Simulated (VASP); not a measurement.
**Na3Ga: relaxation of cell and atoms with LDA**

Na3Ga:

```
Na Ga
1.0
     0.00000    3.82562    3.82562
     3.82562    0.00000    3.82562
     3.82562    3.82562    0.00000
Na Ga
3 1
Cartesian
  1.9128 1.9128 1.9128
  5.7384 5.7384 5.7384
  3.8256 3.8256 3.8256
  0.0000 0.0000 0.0000
```

```json
{"Program": "VASP 6.6.1", "Task": "relaxation of cell and atoms", "Functional": "LDA", "Potentials or basis": "VASP PAW LDA potentials, release 64 (Na_sv, Ga_d)", "Cutoff": "970 eV", "k mesh": "4 × 4 × 4", "Occupations": "methfessel-paxton, width 0.3 eV", "Spin": "no spin polarisation", "Dipole correction": "no", "Mended": "yes", "Further INCAR settings": "ALGO = Normal; EDIFF = 1e-07; IBRION = 2; EDIFFG = -0.1; NSW = 80; ISIF = 3"}
```

```yaml
Relaxed_volume: 24.36 Å³/atom
Relaxed_cell: a = 5.165 Å, b = 5.165 Å, c = 5.165 Å, α = 60.00°, β = 60.00°, γ = 60.00°
Space_group_after_relaxing_to_0.1_Å: Fm-3m (No. 225)
Energy_gained_by_relaxing: 33.9 meV/atom
Ionic_steps: 3
Pressure_after_relaxing: -0.4 GPa
Band_gap_on_the_k_mesh: zero (bands 20 and 21 overlap by 2.17 eV)
```

Step by step:
```csv
step,energy change (eV),largest force (eV/Å),pressure (GPa),volume (Å³)
1,0.0000,0.0000,-2.32,111.98
2,-0.0817,0.0000,-1.68,105.52
3,-0.1358,0.0000,-0.38,97.46
```

Final structure:
```
CELL_PARAMETERS angstrom
0.00000 3.65254 3.65254
3.65254 0.00000 3.65254
3.65254 3.65254 0.00000
ATOMIC_POSITIONS crystal
Na 0.25000 0.25000 0.25000
Na 0.75000 0.75000 0.75000
Na 0.50000 0.50000 0.50000
Ga 0.00000 0.00000 0.00000
```

Levels at points of the mesh, in eV from the Fermi level:
```
           k point  band 17  band 18  band 19  band 20  band 21  band 22
(0.00, 0.00, 0.00)   -14.87    -6.66     0.98     1.02     1.02     1.02
(0.50, 0.00, 0.00)   -14.87    -5.80    -2.64     0.62     0.62     1.86
(0.50, 0.50, 0.00)   -14.87    -5.55    -2.15    -0.34    -0.34     0.44
```

It took 110 s on 1 thread of Intel(R) Xeon(R) Platinum 8375C CPU @ 2.90GHz (Ice Lake), with other jobs on the host, peak memory 0.34 GiB.

Caveat: so wide a smearing shifts energies and pressures.
